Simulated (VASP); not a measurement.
Input of a VASP 6.6.1 run:

File POSCAR:

```
KRb2BiF6
1.0
    0.0000000000      4.6481178100      4.6481178100
    4.6481178100      0.0000000000      4.6481178100
    4.6481178100      4.6481178100      0.0000000000
F K Rb Bi
6 1 2 1
Direct
    0.7650000000      0.2350000000      0.2350000000
    0.2350000000      0.7650000000      0.2350000000
    0.2350000000      0.7650000000      0.7650000000
    0.7650000000      0.2350000000      0.7650000000
    0.2350000000      0.2350000000      0.7650000000
    0.7650000000      0.7650000000      0.2350000000
    0.5000000000      0.5000000000      0.5000000000
    0.2500000000      0.2500000000      0.2500000000
    0.7500000000      0.7500000000      0.7500000000
    0.0000000000      0.0000000000      0.0000000000
```

Contents of INCAR.step1:

```
PREC = Accurate
ENCUT = 520
ISMEAR = -1
SIGMA = 0.1
LREAL = False
LASPH = True
NELM = 100
NBANDS = 53
GGA = PE
ALGO = Normal
EDIFF = 1E-4
LWAVE = True
LCHARG = False
```

The input INCAR.step2:

```
PREC = Accurate
ENCUT = 520
EDIFF = 1E-7
ISMEAR = -1
SIGMA = 0.1
LREAL = False
LASPH = True
NELM = 100
ALGO = Normal
ISIF = 2
LWAVE = False
LCHARG = False
METAGGA = R2SCAN
LMIXTAU = True
NBANDS = 53
ISTART = 1
```

The input KPOINTS:

```
regular mesh
0
Gamma
  4 4 4
```

Potentials or basis: VASP PAW PBE potentials, release 64 (F, K_sv, Rb_sv, Bi_d).

Launch:

```bash
$ cat potpaw_PBE.64/F/POTCAR potpaw_PBE.64/K_sv/POTCAR potpaw_PBE.64/Rb_sv/POTCAR potpaw_PBE.64/Bi_d/POTCAR > POTCAR
$ cp INCAR.step1 INCAR
$ mpirun -np 1 vasp_std > vasp.out
$ cp INCAR.step2 INCAR
$ mpirun -np 1 vasp_std > vasp.out
```

(1) Predict the largest force.

(2) Estimate the band gap on the k mesh.

(3) Estimate the pressure.

Results:

(1) 0.838 eV/Å.

(2) 5.09 eV, indirect (least direct gap 5.25 eV).

(3) 4.1 GPa.

Caveat: the PAW data sets were made with another functional, which shifts forces and pressure a little; spin-orbit coupling is left out, which as a rule narrows the gap of such compounds by several tenths of an eV.

Timing: the r2SCAN single point behind this (10 atoms in its input) took 4.5 min (wall time) on one MPI rank of Intel Xeon 6975P-C (Granite Rapids). The host was shared, so the time is rough.
